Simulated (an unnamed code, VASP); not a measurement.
## TaN in two plane-wave programs

Aim: how closely do two programs agree when they are given the same cell, functional and k mesh? The cell is taken from a series of runs on this material, whose earlier steps may have relaxed, scaled, displaced or heated it; both programs get it as it stands.

Main program and level: unnamed code; plane waves, with VASP 6.6.1 beside it; LDA.

### Step 1. Set-up

It takes space group R-3m (No. 166, trigonal). Conventional cell: a = 3.166 Å, b = 3.166 Å, c = 7.237 Å, α = 90.00°, β = 90.00°, γ = 120.00°. N has 6 Ta at 2.19 Å nearest. Nearest to Ta lie 6 N at 2.19 Å. Farther neighbours and most contacts between anions are not listed.

As a file:

```
N Ta
1.0
    -0.09986    2.13916    2.13916
     2.13916   -0.09986    2.13916
     2.13916    2.13916   -0.09986
N Ta
1 1
Cartesian
  0.0000 0.0000 0.0000
  2.0892 2.0892 2.0892
```

### Step 2. The unnamed code: zone-centre phonons, LDA

The unnamed code runs on its PAW soft_1 files.

Second derivatives magnify differences that forces hide, and they need a tight electronic threshold.

The input, input.yaml:

```yaml
crystal:
  lattice:
    - [-0.0998645466, 2.1391578238, 2.1391578238]
    - [2.1391578238, -0.0998645466, 2.1391578238]
    - [2.1391578238, 2.1391578238, -0.0998645466]
  atoms:
    - { symbol: "N", position: [0.0, 0.0, 0.0] }
    - { symbol: Ta, position: [0.5, 0.5, 0.5] }
kpoints:
  mp_grid: { grid: [16, 16, 16] }
hamiltonian:
  xc: lda
  pseudopotentials: { kind: paw, paw: { folder: soft_1 }, xc_functional: pbe }
scf:
  occupations: { method: methfessel_paxton, width: 0.2 }
output:
  eigenvalues: true
phonons:
  method: dfpt
```

Launch:

```sh
$ dft run input.yaml --threads 4 --pin off --max-ram 10240MiB --backend cpu --events-out ev --progress --plain --runs-dir out
```

Numbers of over 12 decimals in the logs are rounded to 6 here.

Output:

```text
Engine: dft, aarch64-unknown-linux-gnu
Pseudopotentials: kind: paw
Pseudopotential: N, paw, valence charge 5, recommended cutoff 420 eV (normal), soft_1/N.paw
Pseudopotential: Ta, paw, valence charge 13, recommended cutoff 420 eV (normal), soft_1/Ta.paw
Functional definition: SPW92
  exchange = slater_x
  correlation = pw_c
Crystal: 2 atoms, lattice volume = 20.947 Å³
Basis set: ecut = 420 eV, 393 PW (Γ), exchange–correlation on 48×48×48 points (8 copies of the dense FFT grid, shifted against one another)
Bands: 13, of which v1, the nominal top of the filled ones, is band 9 counted from 1 (8 counted from 0)
Symmetry: 12 space group operations
k-points: 1098 of 4096 (irreducible under 2 space group operations, time reversal used)
Non-local potential: N, projectors of the file, l = 0: 2, l = 1: 2, l = 2: 1
Non-local potential: Ta, projectors of the file, l = 0: 3, l = 1: 2, l = 2: 2, l = 3: 1
PAW form: soft (Blöchl's): semilocal exchange-correlation on the pseudo side does not see the compensation charge
PAW frozen core: N, regenerated for the run's functional, and the local potential with it (the file was generated under x = pbe(κ = 0.804, μ = 0.219515), c = pbe(β = 0.066725))
PAW frozen core: Ta, regenerated for the run's functional, and the local potential with it (the file was generated under x = pbe(κ = 0.804, μ = 0.219515), c = pbe(β = 0.066725))
PAW one-centre angular grid: N, 110 points (default); XC on 64 Gauss nodes
PAW one-centre angular grid: Ta, 590 points (default); XC on 64 Gauss nodes
Initial density: superposition of atomic densities (chi_scale 0.1, normalization cell, long waves kept (reshape's long-wave potential 0.00 eV rms))
Initial wavefunctions: pseudopotential atomic-orbital guess
Functional: x = slater, c = lda
SCF iter   1: F=—  HF=-10059.546078 eV  |F-HF|=—  |Δ(HF+E_count)|=         —  Δρ=4.90e-2  dr2=5.09e-1  ethr=3.10e-3  ⟨swp⟩=5.0  Hψ=152501  notcnv=0  defer=3
automatic band count: the SCF goes on with 17 bands, as 13 were too few: the levels above may hold too much charge
preconditioner: auto → none  [metal: Δε(μ)=0.010 eV  Ē_g=15.934 eV  σ=0.200 eV  W_gap=0.04  n_scr=8 (ndim 8)  ℏωp=25.7 eV  f_vac=0.000  D(μ)=0.68/eV (n_scr^D=0)  sad-step TF]
SCF iter   2: F=—  HF=-10059.501248 eV  |F-HF|=—  |Δ(HF+E_count)|=   4.48e-2  S|Δr|=    0.00e0  Δρ=3.44e-2  dr2=2.83e-1  ethr=2.83e-3  ⟨swp⟩=1.0  Hψ=27450  notcnv=0  defer=4
SCF iter   3: F=—  HF=-10059.432329 eV  |F-HF|=—  |Δ(HF+E_count)|=   6.89e-2  S|Δr|=    0.00e0  Δρ=2.84e-3  dr2=4.27e-4  ethr=1.57e-3  ⟨swp⟩=2.5  Hψ=24478  notcnv=0  defer=4
SCF iter   4: F=—  HF=-10059.432403 eV  |F-HF|=—  |Δ(HF+E_count)|=   7.39e-5  S|Δr|=    0.00e0  Δρ=6.18e-4  dr2=9.70e-5  ethr=2.37e-6  ⟨swp⟩=2.7  Hψ=34669  notcnv=0  defer=1555
SCF iter   5: F=—  HF=-10059.432381 eV  |F-HF|=—  |Δ(HF+E_count)|=   2.26e-5  S|Δr|=    0.00e0  Δρ=6.73e-5  dr2=8.85e-7  ethr=5.39e-7  ⟨swp⟩=2.4  Hψ=22227  notcnv=0  defer=1555
SCF iter   6: F=—  HF=-10059.432381 eV  |F-HF|=—  |Δ(HF+E_count)|=   4.98e-8  S|Δr|=    0.00e0  Δρ=8.58e-6  dr2=4.57e-9  ethr=4.92e-9  ⟨swp⟩=2.3  Hψ=23195  notcnv=0  defer=1679
SCF iter   7: F=—  HF=-10059.432381 eV  |F-HF|=—  |Δ(HF+E_count)|=   1.88e-9  S|Δr|=    0.00e0  Δρ=1.17e-6  dr2=7.80e-11  ethr=2.54e-11  ⟨swp⟩=2.4  Hψ=24854  notcnv=0  defer=1679
SCF iter   8: F=-10059.432381 eV  HF=-10059.432381 eV  |F-HF|=9.09e-12  |Δ(HF+E_count)|=  4.91e-11  S|Δr|=    0.00e0  Δρ=9.35e-8  dr2=1.31e-12  ethr=1.00e-12  ⟨swp⟩=9.2  Hψ=83625  notcnv=0
SCF 1 converged in 8 iterations: F = -10059.432381 eV  dr2 = 1.31e-12
  greatest PAW one-centre occupation: 0.999 electrons in one spin orbital (limit 2), on the Ta atom at site 1 (counted from 0), in its partial waves of l = 0
DFPT response loops at Γ: preconditioner auto → Kerker (q_TF=auto, 2.660 Å⁻¹) (partly filled bands, converged f_vac=0.000); β = 1.00, the filter's whole step (`scf.mixing.beta` (0.50) is not read by the response loops under this deck's `scf.mixing.preconditioner`; to damp them name `kerker` or `kerker_dos`, under which they read `scf.mixing.beta`, and type it under 1.00, their step now; both keys bind the ground state too); Broyden in place of MSR1
SCF converged after 8 iterations
Stability not checked: this state was not tested for a lower state beside it, because cold or Methfessel-Paxton smearing, or corrected tetrahedra, fill the levels in a way that the test cannot read (fill_not_monotonic; see scf.lower_state_search)
Free energy (F): -10059.432381 eV
Harris-Foulkes:  -10059.432381 eV  (|F-HF|=9.09e-12)
Internal energy: -10059.432401 eV  (E = F + TS)
E sigma→0 (E₀):  -10059.432386 eV
Entropy (-TS):   0.000021 eV (0.010 meV/atom)
Fermi energy:    21.496609 eV
--- Per-component energies (eV) ---
  E_band       = -46.178529
  E_kinetic    = 525.900389
  E_local      = -564.746847  (includes V_loc(G=0)·N_el)
  E_nonlocal   = 30.360360
  E_hartree    = 201.116104
  E_xc         = -378.974038
  E_vxc        = -311.139198  (∫ρ·V_xc dr)
  E_paw        = -8176.705927  (= ΣΔE_a)
  E_vpaw       = -128.786340  (= ΣTr[D̂ρ^β])
  E_aug_tail   = 0.000930  (compensation charges beyond the density's cutoff)
  E_ewald      = -1696.722413
  E_core_change = 0.339041  (= ΣΔE_core)
  E_smearing   = 0.000021  (= −TS)
  E_closure    = 0.000000  (closes the sum)
  Σ components = -10059.432381   (vs F -10059.432381, Δ=0.00e0)
--- Band table (eV; the first three rows and the last of 1098) ---
  k-point 0: bands = [... 5 lower, 17.6279, 17.6279, 17.9977, 18.9781, 18.9781, 20.0568, 21.6427, 21.6427, ... 4 higher]
  k-point 1: bands = [... 5 lower, 17.0983, 17.2479, 17.6499, 19.1788, 19.2942, 20.2096, 22.0230, 22.0281, ... 4 higher]
  k-point 2: bands = [... 5 lower, 16.0588, 16.5054, 16.9780, 19.5710, 19.7661, 20.5419, 22.9541, 22.9665, ... 4 higher]
  k-point 1097: bands = [... 5 lower, 11.1602, 13.4794, 13.4794, 23.8616, 23.9245, 23.9245, 25.2924, 29.5503, ... 4 higher]
--- Phonons (Γ-DFPT): 2 representative perturbations + reference, on 1098 of 4096 k-points (Σ response iterations 6) ---
  k mesh reduced under 2 symmetry operations, with k and −k counted as one. Each operation leaves every solved perturbation unchanged. A smaller set is not used because it would not reduce the number of displacements times k-points to solve
  ASR residual: 7.069e-5 → 0.000e0 eV/Å²; symmetrization residual: 7.937e-7 eV/Å²
  ASR residual per site (eV/Å²): 3.27e-5 7.07e-5
  Γ frequencies (cm⁻¹): 0.00 0.00 0.00 392.75 414.48 414.48
  non-analytic LO–TO correction: not included (Born effective charges unavailable; polar crystals: no LO–TO splitting at Γ)
```

It took 24 s on 4 threads of Arm Neoverse V1, shared host; peak memory 1.2 GiB.

### Step 3. VASP: zone-centre phonons, LDA

The same cell, functional (in two slightly different forms), mesh and smearing now go to VASP, with its own data sets.

Lines of VASP's logs that name or quote its potential files are left out.

The input, INCAR:

```
SYSTEM = TaN
PREC = Accurate
ENCUT = 600
EDIFF = 1E-08
NELM = 120
ISMEAR = 1
SIGMA = 0.2
LREAL = .FALSE.
ALGO = Normal
GGA = PW92
NBANDS = 14
LASPH = .TRUE.
LORBIT = 11
LWAVE = .FALSE.
LCHARG = .FALSE.
ISIF = 2
IBRION = 8
GGA_COMPAT = .FALSE.
KPAR = 2
```

The input, POSCAR:

```
TaN
1.0
   -0.0998645466      2.1391578238      2.1391578238
    2.1391578238     -0.0998645466      2.1391578238
    2.1391578238      2.1391578238     -0.0998645466
N Ta
1 1
Direct
    0.0000000000      0.0000000000      0.0000000000
    0.5000000000      0.5000000000      0.5000000000
```

The input, KPOINTS:

```
Automatic mesh
0
Gamma
16 16 16
0 0 0
```

Potentials, in the order of the species: N and Ta_pv (LDA family, release 64).

Launch:

```sh
$ mpirun -np 2 vasp_std
```

Output:

```text
[banner, memory and clock lines left out]
running    2 mpi-ranks, on    1 nodes
 distrk:  each k-point on    1 cores,    2 groups
 distr:  one band on    1 cores,    1 groups

 POSCAR found type information on POSCAR N Ta
 POSCAR found :  2 types and       2 ions
|                                                                             |
|               ----> ADVICE to this user running VASP <----                  |
|                                                                             |
|     You enforced a specific xc type in the INCAR file but a different       |
|     [... a line on the potential file left out ...]
|     I HOPE YOU KNOW WHAT YOU ARE DOING!                                     |
|                                                                             |

 LDA part: xc-table for (Slater(with rela. corr.)+PW92), standard interpolation
 POSCAR, INCAR and KPOINTS ok, starting setup
 FFT: planning ... GRIDC
 FFT: planning ... GRID_SOFT
 FFT: planning ... GRID
 WAVECAR not read
 entering main loop
       N       E                     dE             d eps       ncg     rms          rms(c)
DAV:   1     0.945466598059E+02    0.94547E+02   -0.97823E+03 11700   0.135E+03
DAV:   2    -0.240410294046E+02   -0.11859E+03   -0.11167E+03 14330   0.328E+02
DAV:   3    -0.271401097114E+02   -0.30991E+01   -0.30617E+01 13250   0.475E+01
DAV:   4    -0.271558290351E+02   -0.15719E-01   -0.15712E-01 13900   0.357E+00
DAV:   5    -0.271559429243E+02   -0.11389E-03   -0.11389E-03 13324   0.279E-01    0.246E+01
DAV:   6    -0.242811597091E+02    0.28748E+01   -0.67152E+00 12564   0.281E+01    0.103E+01
DAV:   7    -0.241644772929E+02    0.11668E+00   -0.38445E-01 15036   0.570E+00    0.697E+00
DAV:   8    -0.241246553355E+02    0.39822E-01   -0.13085E-01 14274   0.329E+00    0.117E+00
DAV:   9    -0.241215025882E+02    0.31527E-02   -0.88090E-03 13416   0.833E-01    0.251E-01
DAV:  10    -0.241213224889E+02    0.18010E-03   -0.42305E-04 15710   0.251E-01    0.672E-02
DAV:  11    -0.241213110804E+02    0.11408E-04   -0.27256E-05 12582   0.588E-02    0.133E-02
DAV:  12    -0.241213110832E+02   -0.27887E-08   -0.14378E-06 15108   0.120E-02    0.236E-03
DAV:  13    -0.241213110722E+02    0.10973E-07   -0.44051E-08 13328   0.206E-03    0.503E-04
DAV:  14    -0.241213110717E+02    0.58685E-09   -0.33997E-09  9090   0.630E-04
   1 F= -.24121311E+02 E0= -.24121273E+02  d E =-.113340E-03
 Linear response reoptimize wavefunctions to high precision
DAV:   1    -0.241213110712E+02    0.41041E-09   -0.67164E-10  9174   0.270E-04
DAV:   2    -0.241213110712E+02   -0.59117E-11   -0.93974E-11  7344   0.800E-05
 Linear response DOF=           2
 Linear response progress:
  Degree of freedom:   1/  2
       N       E                     dE             d eps       ncg     rms          rms(c)
RMM:   1    -0.232854834963E+00   -0.23285E+00    0.14884E-01 66581   0.296E+00
RMM:   2    -0.228726526964E+00    0.41283E-02   -0.43029E-03 52637   0.500E-01    0.155E-01
RMM:   3    -0.229576544794E+00   -0.85002E-03   -0.89753E-04 47706   0.182E-01    0.788E-02
RMM:   4    -0.230907511061E+00   -0.13310E-02   -0.45506E-04 48584   0.126E-01    0.218E-02
RMM:   5    -0.231007827684E+00   -0.10032E-03   -0.19725E-05 55556   0.320E-02    0.284E-03
RMM:   6    -0.231005636312E+00    0.21914E-05   -0.16627E-06 55405   0.707E-03    0.783E-04
RMM:   7    -0.230999380754E+00    0.62556E-05   -0.17011E-07 56506   0.191E-03    0.362E-04
RMM:   8    -0.231000582165E+00   -0.12014E-05   -0.21512E-08 61430   0.625E-04    0.153E-04
RMM:   9    -0.231000522113E+00    0.60052E-07    0.62054E-09 61402   0.204E-04    0.216E-05
RMM:  10    -0.231000344753E+00    0.17736E-06   -0.62753E-09 61426   0.659E-05    0.139E-05
RMM:  11    -0.231000349704E+00   -0.49507E-08   -0.10493E-08 62702   0.243E-05    0.314E-06
 first order change of Fermi-energy  -0.45229E-04
 force on displaced ion       1 direction 1 :  -8.028   0.313   0.313
 Linear response progress:
  Degree of freedom:   2/  2
       N       E                     dE             d eps       ncg     rms          rms(c)
RMM:   1    -0.135022136547E+00   -0.13502E+00    0.11411E+01 31905   0.241E+01
RMM:   2    -0.163884562739E+00   -0.28862E-01   -0.28276E-02 48765   0.148E+00    0.109E-01
RMM:   3    -0.163233318153E+00    0.65124E-03   -0.21586E-03 57198   0.279E-01    0.506E-02
RMM:   4    -0.162795142323E+00    0.43818E-03   -0.17905E-04 62168   0.871E-02    0.188E-02
RMM:   5    -0.162620262723E+00    0.17488E-03   -0.19225E-05 62516   0.240E-02    0.477E-03
RMM:   6    -0.162608698542E+00    0.11564E-04   -0.28689E-06 60019   0.857E-03    0.843E-04
RMM:   7    -0.162607080133E+00    0.16184E-05   -0.56730E-07 63822   0.255E-03    0.327E-04
RMM:   8    -0.162608605184E+00   -0.15251E-05   -0.87477E-07 65793   0.921E-04    0.114E-04
RMM:   9    -0.162609707721E+00   -0.11025E-05   -0.68760E-07 65542   0.392E-04    0.423E-05
RMM:  10    -0.162610159776E+00   -0.45206E-06   -0.37609E-07 58562   0.236E-04    0.817E-06
RMM:  11    -0.162610159984E+00   -0.20716E-09   -0.21501E-07 68674   0.106E-04    0.496E-06
RMM:  12    -0.162610181102E+00   -0.21119E-07   -0.11800E-07 64003   0.552E-05    0.111E-06
RMM:  13    -0.162610186685E+00   -0.55829E-08   -0.72856E-08 60217   0.324E-05    0.949E-07
 first order change of Fermi-energy   0.54214E-03
 force on displaced ion       2 direction 1 :  -8.022   0.311   0.311
 Linear response finished
```

Parts of OUTCAR (step 3):

```text
ion  position               nearest neighbor table
   1  0.000  0.000  0.000-   2 2.19   2 2.19   2 2.19   2 2.19   2 2.19   2 2.19
   2  0.500  0.500  0.500-   1 2.19   1 2.19   1 2.19   1 2.19   1 2.19   1 2.19

  LATTYP: Found a trigonal (rhomboedric) cell.
 ALAT       =     3.0268738523
 COS(alpha) =     0.4528225112

 Subroutine GETGRP returns: Found 12 space group operations
 (whereof 12 operations were pure point group operations)

The static configuration has the point symmetry D_3d.

 Found    417 irreducible k-points:

   k-points           NKPTS =    417   k-points in BZ     NKDIM =    417   number of bands    NBANDS=     14

   dimension x,y,z NGX =    24 NGY =   24 NGZ =   24
   dimension x,y,z NGXF=    48 NGYF=   48 NGZF=   48

   ENCUT  =  600.0 eV  44.10 Ry    6.64 a.u.   6.05  6.05  6.05*2*pi/ulx,y,z

   NELECT =      16.0000    total number of electrons

 k-points in reciprocal lattice and weights: Automatic mesh
   0.00000000  0.00000000  0.00000000       0.000
   0.06250000 -0.00000000 -0.00000000       0.001
   0.12500000 -0.00000000 -0.00000000       0.001
   0.18750000  0.00000000 -0.00000000       0.001
   0.25000000 -0.00000000 -0.00000000       0.001
   0.31250000 -0.00000000 -0.00000000       0.001
   0.37500000  0.00000000 -0.00000000       0.001
   0.43750000  0.00000000 -0.00000000       0.001
   0.50000000 -0.00000000 -0.00000000       0.001
[...]
-0.43750000  0.50000000  0.43750000       0.001
   0.50000000  0.50000000  0.50000000       0.000

 average (electrostatic) potential at core
       1 -60.8096       2 -35.0791

  Total       -0.6848047     -0.6848047     -0.6848047      0.4506391      0.4506391      0.4506391
  in kB      -52.3775398    -52.3775398    -52.3775398     34.4672963     34.4672963     34.4672963
  external PRESSURE =     -52.3775398 kB  Pullay stress =       0.0000000 kB

  energy-cutoff  :      600.00
  volume of cell :       20.95
      direct lattice vectors                 reciprocal lattice vectors
    -0.099864547  2.139157824  2.139157824    -0.217974621  0.228648876  0.228648876
     2.139157824 -0.099864547  2.139157824     0.228648876 -0.217974621  0.228648876
     2.139157824  2.139157824 -0.099864547     0.228648876  0.228648876 -0.217974621

 POSITION                                       TOTAL-FORCE (eV/Angst)
 -----------------------------------------------------------------------------------
      0.00000      0.00000      0.00000         0.000000      0.000000     -0.000000
      2.08923      2.08923      2.08923        -0.000000     -0.000000      0.000000
 -----------------------------------------------------------------------------------
    total drift:                                0.000000     -0.000000     -0.000000

 Eigenvectors and eigenvalues of the dynamical matrix
 ----------------------------------------------------

   1 f  =   12.524048 THz    78.690916 2PiTHz  417.757282 cm-1    51.795278 meV
             X         Y         Z           dx          dy          dz
      0.000000  0.000000  0.000000     0.701588   -0.658938   -0.042649
      2.089226  2.089226  2.089226    -0.195065    0.183207    0.011858

   2 f  =   12.524048 THz    78.690916 2PiTHz  417.757282 cm-1    51.795278 meV
             X         Y         Z           dx          dy          dz
      0.000000  0.000000  0.000000    -0.355815   -0.429685    0.785500
      2.089226  2.089226  2.089226     0.098929    0.119467   -0.218396

   3 f  =   11.798753 THz    74.133750 2PiTHz  393.564031 cm-1    48.795699 meV
             X         Y         Z           dx          dy          dz
      0.000000  0.000000  0.000000     0.556235    0.556235    0.556235
      2.089226  2.089226  2.089226    -0.154711   -0.154711   -0.154711

   4 f/i=    0.000271 THz     0.001703 2PiTHz    0.009038 cm-1     0.001121 meV
             X         Y         Z           dx          dy          dz
      0.000000  0.000000  0.000000     0.154711    0.154711    0.154711
      2.089226  2.089226  2.089226     0.556235    0.556235    0.556235

   5 f/i=    0.001521 THz     0.009559 2PiTHz    0.050745 cm-1     0.006292 meV
             X         Y         Z           dx          dy          dz
      0.000000  0.000000  0.000000     0.130683   -0.217228    0.086544
      2.089226  2.089226  2.089226     0.470026   -0.781299    0.311273

   6 f/i=    0.001521 THz     0.009559 2PiTHz    0.050745 cm-1     0.006292 meV
             X         Y         Z           dx          dy          dz
      0.000000  0.000000  0.000000     0.175383    0.025484   -0.200867
      2.089226  2.089226  2.089226     0.630797    0.091657   -0.722453

 ELASTIC MODULI CONTR FROM IONIC RELAXATION (kBar)
 Direction    XX          YY          ZZ          XY          YZ          ZX
 --------------------------------------------------------------------------------
 XX           0.0000      0.0000      0.0000      0.0000      0.0000      0.0000
 YY           0.0000      0.0000      0.0000      0.0000      0.0000      0.0000
 ZZ           0.0000      0.0000      0.0000      0.0000      0.0000      0.0000
 XY           0.0000      0.0000      0.0000      0.0000      0.0000      0.0000
 YZ           0.0000      0.0000      0.0000      0.0000      0.0000      0.0000
 ZX           0.0000      0.0000      0.0000      0.0000      0.0000      0.0000
 --------------------------------------------------------------------------------
```

### Step 4. Differences

Known differences besides the potentials themselves: the data sets hold 18 valence electrons in the unnamed code (on its PAW soft_1 files) and 16 in VASP; the cutoff is 420 eV in the unnamed code and 600 eV in VASP; VASP's log shows a relativistic correction to its local exchange, the unnamed code's none. Total energies have different zeros and are not compared.

Compared:

| quantity | unnamed code | VASP | difference |
| --- | --- | --- | --- |
| optical mode 1 (cm⁻¹) | 392.8 | 393.6 | -0.21 % |
| optical mode 2 to 3 (cm⁻¹) | 414.5 | 417.8 | -0.78 % |

Modes are paired by rising frequency, not by their patterns, so a pair may set unlike modes beside each other; they are those without the splitting of longitudinal modes.

### Step 5. What came out

```
r.m.s. difference of the optical zone-centre modes, each program's sorted by frequency (zone-centre phonons, LDA) : 2.7 cm⁻¹
difference in optical mode 2 to 3 (zone-centre phonons, LDA)                                                      : -0.8 %
```

In words: The r.m.s. difference of the optical zone-centre modes, each program's sorted by frequency is 2.7 cm⁻¹ (zone-centre phonons, LDA). The data sets hold unlike numbers of valence electrons (18 in the unnamed code and 16 in VASP), so part of the differences may come from the potentials. Among the rows given in per cent, the largest difference of the zone-centre phonons, LDA pair is in optical mode 2 to 3, -0.8 %. Such differences can come from data sets, numerical settings and the points named under the comparisons, not from the functional's error against experiment.

[Lines on the potential files, build, host, timing and source positions are cut from VASP's logs without a mark.]

[Logs are printed without paths, hosts, clocks, repeated set-up lines and the standing remarks that a program may print on its own settings, such as how far it seeks lower states.]

[Hosts, paths, dates, database ids (printed as entryN), source tags and the programs' standing remarks are cut or masked in the printed files.]

[VASP runs that did not converge can be left out without a line of their own.]
